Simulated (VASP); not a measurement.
# YAu (P4/mmm) in VASP: notebook, part 2 of 3

VASP 6.6.1.

## 4. Single point, PBEsol (strain +0.025 along x and y, +0.050 along z)

INCAR

```
SYSTEM = YAu
  PREC = Accurate
  ENCUT = 520
  EDIFF = 1E-6
  ISMEAR = 0
  SIGMA = 0.15
  LREAL = .FALSE.
  LASPH = .TRUE.
  NELM = 60
  ALGO = Fast
  ISIF = 2
  LWAVE = .FALSE.
  LCHARG = .FALSE.
  GGA = PS
  NBANDS = 18
```

KPOINTS

```
regular mesh
0
G
  14 14 14
  0 0 0
```

POSCAR

```
YAu
1.0
    3.6479750000      0.0000000000      0.0000000000
    0.0000000000      3.6479750000      0.0000000000
    0.0000000000      0.0000000000      3.7369500000
Y Au
1 1
Direct
    0.5000000000      0.5000000000      0.5000000000
    0.0000000000      0.0000000000      0.0000000000
```

Potentials or basis: VASP PAW PBE potentials, release 64 (Y_sv, Au).

Run with:

```sh
> cat potpaw_PBE.64/Y_sv/POTCAR potpaw_PBE.64/Au/POTCAR > POTCAR
> mpirun -np 1 vasp_std > vasp.out
```

OUTCAR:

```text
SYSTEM = YAu
   PREC = Accurate
   ENCUT = 520
   EDIFF = 1E-6
   ISMEAR = 0
   LREAL = .FALSE.
   LASPH = .TRUE.
   NELM = 60
   ISIF = 2
   GGA = PS

 ion  position               nearest neighbor table
   1  0.500  0.500  0.500-   2 3.19   2 3.19   2 3.19   2 3.19   2 3.19   2 3.19   2 3.19   2 3.19

   2  0.000  0.000  0.000-   1 3.19   1 3.19   1 3.19   1 3.19   1 3.19   1 3.19   1 3.19   1 3.19

  LATTYP: Found a simple tetragonal cell.
 ALAT       =     3.6479750000
 C/A-ratio  =     1.0243902439

  Lattice vectors:

 A1 = (   3.6479750000,   0.0000000000,   0.0000000000)
 A2 = (   0.0000000000,   3.6479750000,   0.0000000000)
 A3 = (   0.0000000000,   0.0000000000,   3.7369500000)

Analysis of symmetry for initial positions (statically):
=====================================================================
 Subroutine PRICEL returns:
 Original cell was already a primitive cell.

 Routine SETGRP: Setting up the symmetry group for a
 simple tetragonal supercell.

 Subroutine GETGRP returns: Found 16 space group operations
 (whereof 16 operations were pure point group operations)
 out of a pool of 16 trial point group operations.

The static configuration has the point symmetry D_4h.

Analysis of symmetry for dynamics (positions and initial velocities):
=====================================================================
 Subroutine PRICEL returns:
 Original cell was already a primitive cell.

 Routine SETGRP: Setting up the symmetry group for a
 simple tetragonal supercell.

 Subroutine GETGRP returns: Found 16 space group operations
 (whereof 16 operations were pure point group operations)
 out of a pool of 16 trial point group operations.

The dynamic configuration has the point symmetry D_4h.

 Subroutine INISYM returns: Found 16 space group operations
 (whereof 16 operations are pure point group operations),
 and found     1 'primitive' translations

----------------------------------------------------------------------------------------

                                     Primitive cell

  volume of cell :      49.7303

  direct lattice vectors                    reciprocal lattice vectors
     3.647975000  0.000000000  0.000000000     0.274124686  0.000000000  0.000000000
     0.000000000  3.647975000  0.000000000     0.000000000  0.274124686  0.000000000
     0.000000000  0.000000000  3.736950000     0.000000000  0.000000000  0.267597907

  length of vectors
     3.647975000  3.647975000  3.736950000     0.274124686  0.274124686  0.267597907

  position of ions in fractional coordinates (direct lattice)
     0.500000000  0.500000000  0.500000000
     0.000000000  0.000000000  0.000000000

  ion indices of the primitive-cell ions
   primitive index   ion index
                 1           1
                 2           2

----------------------------------------------------------------------------------------

 KPOINTS: regular mesh

Automatic generation of k-mesh.
 Grid dimensions read from file:
 generate k-points for:   14   14   14

 Generating k-lattice:

  Cartesian coordinates                     Fractional coordinates (reciprocal lattice)
     0.019580335  0.000000000  0.000000000     0.071428571  0.000000000  0.000000000
     0.000000000  0.019580335  0.000000000     0.000000000  0.071428571  0.000000000
     0.000000000  0.000000000  0.019114136     0.000000000  0.000000000  0.071428571

  Length of vectors
     0.019580335  0.019580335  0.019114136

  Shift w.r.t. Gamma in fractional coordinates (k-lattice)
     0.000000000  0.000000000  0.000000000

 Subroutine IBZKPT returns following result:
 ===========================================

 Found    288 irreducible k-points:

 Following reciprocal coordinates:
            Coordinates               Weight
  0.000000  0.000000  0.000000      1.000000
  0.071429  0.000000  0.000000      4.000000
  0.142857  0.000000  0.000000      4.000000
  0.214286  0.000000  0.000000      4.000000
  0.285714  0.000000  0.000000      4.000000
  0.357143  0.000000  0.000000      4.000000
[... 16 lines left out ...]
  0.285714  0.214286  0.000000      8.000000
  0.357143  0.214286  0.000000      8.000000
 [... further k-points ...]
   k-points           NKPTS =    288   k-points in BZ     NKDIM =    288   number of bands    NBANDS=     18
   number of dos      NEDOS =    301   number of ions     NIONS =      2
   total plane-waves  NPLWV =  21952
   dimension x,y,z NGX =    28 NGY =   28 NGZ =   28
   dimension x,y,z NGXF=    56 NGYF=   56 NGZF=   56
   ions per type =               1   1
   NGX,Y,Z   is equivalent  to a cutoff of  12.76, 12.76, 12.46 a.u.
   NGXF,Y,Z  is equivalent  to a cutoff of  25.52, 25.52, 24.91 a.u.
 SYSTEM =  YAu
   PREC   = accura    normal or accurate (medium, high low for compatibility)
   ISTART =      0    job   : 0-new  1-cont  2-samecut
   ICHARG =      2    charge: 1-file 2-atom 10-const
   ISPIN  =      1    spin polarized calculation?
   LNONCOLLINEAR =      F non collinear calculations
   LSORBIT =      F    spin-orbit coupling
   LASPH  =      T    aspherical Exc in radial PAW
   ENCUT  =  520.0 eV  38.22 Ry    6.18 a.u.   6.78  6.78  6.95*2*pi/ulx,y,z
   NELM   =     60;   NELMIN=  2; NELMDL= -5     # of ELM steps
   EDIFF  = 0.1E-05   stopping-criterion for ELM
   LREAL  =      F    real-space projection
   EDIFFG = 0.1E-04   stopping-criterion for IOM
   NSW    =      0    number of steps for IOM
   IBRION =     -1    ionic relax: 0-MD 1-quasi-New 2-CG
   NFREE  =      0    steps in history (QN), initial steepest desc. (CG)
   ISIF   =      2    stress and relaxation
   ISYM   =      2    0-nonsym 1-usesym 2-fastsym
   POTIM  = 0.5000    time-step for ionic-motion
   TEBEG  =    0.0;   TEEND  =   0.0 temperature during run
   PSTRESS=    0.0 pullay stress
   NELECT =      22.0000    total number of electrons
   NUPDOWN=      -1.0000    fix difference up-down
   EMIN   =  10.00;   EMAX   =-10.00  energy-range for DOS
   EFERMI =   0.00;   METHOD = LEGACY
   ISMEAR =     0;   SIGMA  =   0.15  broadening in eV -4-tet -1-fermi 0-gaus
   EFERMI_NEDOS =   21; number of points for ismear=-14 and -15
   IALGO  =     68    algorithm
   IMIX   =      4    mixing-type and parameters
     AMIX     =   0.40;   BMIX     =  1.00
     AMIX_MAG =   1.60;   BMIX_MAG =  1.00
  volume/ion in A,a.u.               =      24.87       167.80
  Fermi-wavevector in a.u.,A,eV,Ry     =   1.247409  2.357260 21.171048  1.556028
  Thomas-Fermi vector in A             =   2.381542
   LORBIT       =      0    0 simple, 1 ext, 2 COOP (PROOUT), +10 PAW based schemes
   GGA     = PS    functional components
   LHFCALC =     F    Hartree Fock is set to
   AEXX    =    0.0000 exact exchange contribution
   IVDW    =     0    specifies the selected vdW correction
   LEPSILON=     F    determine dielectric tensor
   LRPA    =     F    only Hartree local field effects (RPA)
 non-spin polarized calculation
 RMM-DIIS sequential band-by-band and
 Gauss-broadening in eV      SIGMA  =   0.15
  energy-cutoff  :      520.00
  volume of cell :       49.73
 maximum number of plane-waves:      1374
 NGX is ok and might be reduce to    28
   NGX = 13   NGY = 13   NGZ = 13

 number of electron      22.0000000 magnetization

 Free energy of the ion-electron system (eV)
  ---------------------------------------------------
  ext. energy  EPLUGINS =         0.00000000
  ---------------------------------------------------
  free energy    TOTEN  =       -12.34758174 eV

  energy without entropy =      -12.33495333  energy(sigma->0) =      -12.34126754

 E-fermi :   5.3024     XC(G=0): -10.7378

 val. band max:        5.2931401271   @ k =   0.3571   0.3571   0.2143
 cond. band min:       5.3024924481   @ k =   0.5000   0.0714   0.5000
 fundamental gap:      0.0093523210
 Fermi energy:         5.3023978803

 k-point     1 :       0.0000    0.0000    0.0000
  band No.  band energies     occupation
      1     -37.8820      2.00000
      2     -17.7609      2.00000
      3     -17.7390      2.00000
      4     -17.7390      2.00000
      5      -1.7987      2.00000
      6       0.1549      2.00000
[... 10 lines left out ...]
     17      10.7902      0.00000
     18      10.7902      0.00000
[... 463 lines left out ...]
 k-point    24 :       0.3571    0.2143    0.0000
  band No.  band energies     occupation
      1     -37.8608      2.00000
      2     -17.9463      2.00000
      3     -17.8225      2.00000
      4     -17.7349      2.00000
      5      -0.0312      2.00000
      6       0.5404      2.00000
[... 10 lines left out ...]
     17      12.1782      0.00000
     18      15.0838      0.00000

 [... further k-points ...]

------------------------ aborting loop because EDIFF is reached ----------------------------------------

  FORCE on cell =-STRESS in cart. coord.  units (eV):
  Direction    XX          YY          ZZ          XY          YZ          ZX
  --------------------------------------------------------------------------------------
  -------------------------------------------------------------------------------------
  Total       -2.3777289     -2.3777289     -2.8143275      0.0000000      0.0000000      0.0000000
  in kB      -76.6040849    -76.6040849    -90.6701255      0.0000000      0.0000000      0.0000000
  external PRESSURE =     -81.2927651 kB  Pullay stress =       0.0000000 kB

 VOLUME and BASIS-vectors are now :
 -----------------------------------------------------------------------------
  energy-cutoff  :      520.00
  volume of cell :       49.73
      direct lattice vectors                 reciprocal lattice vectors
     3.647975000  0.000000000  0.000000000     0.274124686  0.000000000  0.000000000
     0.000000000  3.647975000  0.000000000     0.000000000  0.274124686  0.000000000
     0.000000000  0.000000000  3.736950000     0.000000000  0.000000000  0.267597907

 POSITION                                       TOTAL-FORCE (eV/Angst)
 -----------------------------------------------------------------------------------
      1.82399      1.82399      1.86848         0.000000      0.000000      0.000000
      0.00000      0.00000      0.00000         0.000000      0.000000      0.000000
 -----------------------------------------------------------------------------------
    total drift:                                0.000000      0.000000      0.000000

  FREE ENERGIE OF THE ION-ELECTRON SYSTEM (eV)
  ---------------------------------------------------
  free  energy   TOTEN  =       -12.3475817406 eV

  energy  without entropy=      -12.3349533337  energy(sigma->0) =      -12.34126754
```

OSZICAR:

```text
N       E                     dE             d eps       ncg     rms          rms(c)
DAV:   1     0.991774658107E+02    0.99177E+02   -0.11165E+04 10664   0.116E+03
DAV:   2    -0.854329684919E+01   -0.10772E+03   -0.10423E+03 12730   0.258E+02
DAV:   3    -0.131273920793E+02   -0.45841E+01   -0.45324E+01 15234   0.394E+01
DAV:   4    -0.132674869943E+02   -0.14009E+00   -0.13960E+00 12740   0.567E+00
DAV:   5    -0.132705220609E+02   -0.30351E-02   -0.30341E-02 12794   0.720E-01    0.287E+01
RMM:   6    -0.125104982298E+02    0.76002E+00   -0.16102E+00 10582   0.779E+00    0.155E+01
RMM:   7    -0.123449306736E+02    0.16557E+00   -0.51175E-01 12287   0.387E+00    0.633E+00
RMM:   8    -0.123550821735E+02   -0.10151E-01   -0.16545E-01 13564   0.243E+00    0.166E+00
RMM:   9    -0.123483300763E+02    0.67521E-02   -0.49285E-02 12064   0.141E+00    0.114E+00
RMM:  10    -0.123474572074E+02    0.87287E-03   -0.97437E-03 13737   0.485E-01    0.198E-01
RMM:  11    -0.123486337405E+02   -0.11765E-02   -0.39239E-03 15331   0.272E-01    0.680E-01
RMM:  12    -0.123475944681E+02    0.10393E-02   -0.12079E-03 12821   0.287E-01    0.152E-01
RMM:  13    -0.123475863659E+02    0.81022E-05   -0.23890E-04 14923   0.983E-02    0.121E-01
RMM:  14    -0.123475906820E+02   -0.43162E-05   -0.87001E-05 15018   0.380E-02    0.989E-02
RMM:  15    -0.123475774546E+02    0.13227E-04   -0.74916E-05 13645   0.527E-02    0.137E-02
RMM:  16    -0.123475795754E+02   -0.21208E-05   -0.27068E-05 13038   0.219E-02    0.400E-03
RMM:  17    -0.123475809537E+02   -0.13783E-05   -0.12565E-05  9431   0.860E-03    0.288E-03
RMM:  18    -0.123475817406E+02   -0.78693E-06   -0.78711E-06  6774   0.532E-03
   1 F= -.12347582E+02 E0= -.12341268E+02  d E =-.126284E-01
```

stdout:

```text
POSCAR found type information on POSCAR Y Au
 POSCAR found :  2 types and       2 ions
 scaLAPACK will be used
 -----------------------------------------------------------------------------
|                                                                             |
|                                                                             |
|     You enforced a specific xc type in the INCAR file but a different       |
|     I HOPE YOU KNOW WHAT YOU ARE DOING!                                     |
|                                                                             |
 -----------------------------------------------------------------------------

 LDA part: xc-table for (Slater+PW92), standard interpolation
 POSCAR, INCAR and KPOINTS ok, starting setup
 FFT: planning ... GRIDC
 FFT: planning ... GRID_SOFT
 FFT: planning ... GRID
 WAVECAR not read
 entering main loop
WARNING in EDDRMM: call to ZHEGV failed, returncode =   6  3     12
WARNING in EDDRMM: call to ZHEGV failed, returncode =   6  3      6
WARNING in EDDRMM: call to ZHEGV failed, returncode =   8  4     10
WARNING in EDDRMM: call to ZHEGV failed, returncode =   6  3     17
WARNING in EDDRMM: call to ZHEGV failed, returncode =   8  4     10
WARNING in EDDRMM: call to ZHEGV failed, returncode =   8  4     16
WARNING in EDDRMM: call to ZHEGV failed, returncode =   6  3     11
WARNING in EDDRMM: call to ZHEGV failed, returncode =   6  3     14
WARNING in EDDRMM: call to ZHEGV failed, returncode =   6  3     14
WARNING in EDDRMM: call to ZHEGV failed, returncode =   6  3      7
WARNING in EDDRMM: call to ZHEGV failed, returncode =   6  3      5
WARNING in EDDRMM: call to ZHEGV failed, returncode =   6  3      5
```

Run time: 8.4 min. Hardware: 1 thread of Oxide Virtual Turin-like, shared host; peak memory 0.38 GiB.

What came out:

- Free energy: -12.3476 eV
- Pressure: -8.1 GPa
- Band gap on the k mesh: zero (bands 11 and 12 overlap by 2.22 eV)

Caveat: the cell differs from its parent crystal (strain +0.025 along x and y, +0.050 along z); the cell stands under tension; the PAW data sets were made with another functional, which shifts forces and pressure a little; spin-orbit coupling is left out, which moves the levels of the heavy elements.

[end of part 2 of 3]

The gap in the log of VASP goes by the Fermi energy; the results here count the filled bands.